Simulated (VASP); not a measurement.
Data:

```cif
data_Hg4S4
_chemical_formula_sum 'Hg4 S4'
_space_group_name_H-M_alt 'F-43m'
_space_group_IT_number 216
_space_group_name_Hall 'F -4 2 3'
_cell_length_a 5.91758
_cell_length_b 5.91758
_cell_length_c 5.91758
_cell_angle_alpha 90.000
_cell_angle_beta 90.000
_cell_angle_gamma 90.000
loop_
_atom_site_label
_atom_site_type_symbol
_atom_site_symmetry_multiplicity
_atom_site_Wyckoff_symbol
_atom_site_fract_x
_atom_site_fract_y
_atom_site_fract_z
_atom_site_occupancy
Hg1 Hg 4 a 0.00000 0.00000 0.00000 1
S1 S 4 d 0.75000 0.75000 0.75000 1
```
(The calculation used a cell of 2 atoms; values per cell refer to that cell.)

These are vdW-DF-cx, VASP's PBE PAW potentials (set 64) (plane waves; VASP) values and carry that method's errors. Settings: 520 eV cut-off, 11×11×11 Γ-centred mesh, first-order Methfessel-Paxton smearing of 0.10 eV, potentials Hg S.

### Question
Give the energy at these volumes per atom, relative to the lowest: 24.32, 25.10, 25.87, 26.65, 27.43 Å³.

### Answer
19.6, 4.8, 0.0, 3.7, 14.4 meV/atom. A third-order Birch-Murnaghan fit gives B0 = 57.6 GPa and B0′ = 5.0.

Measured: a 5.841 Å at 295 K (computed value off by +1.3 %), as given by Cardona et al., (2009), arXiv:0908.2634. The calculation is for a static lattice, while the measured a holds thermal and zero-point effects, which are part of the difference.

The compound is HgS in the zinc blende structure, metacinnabar; cinnabar is the stable form. It was relaxed first.
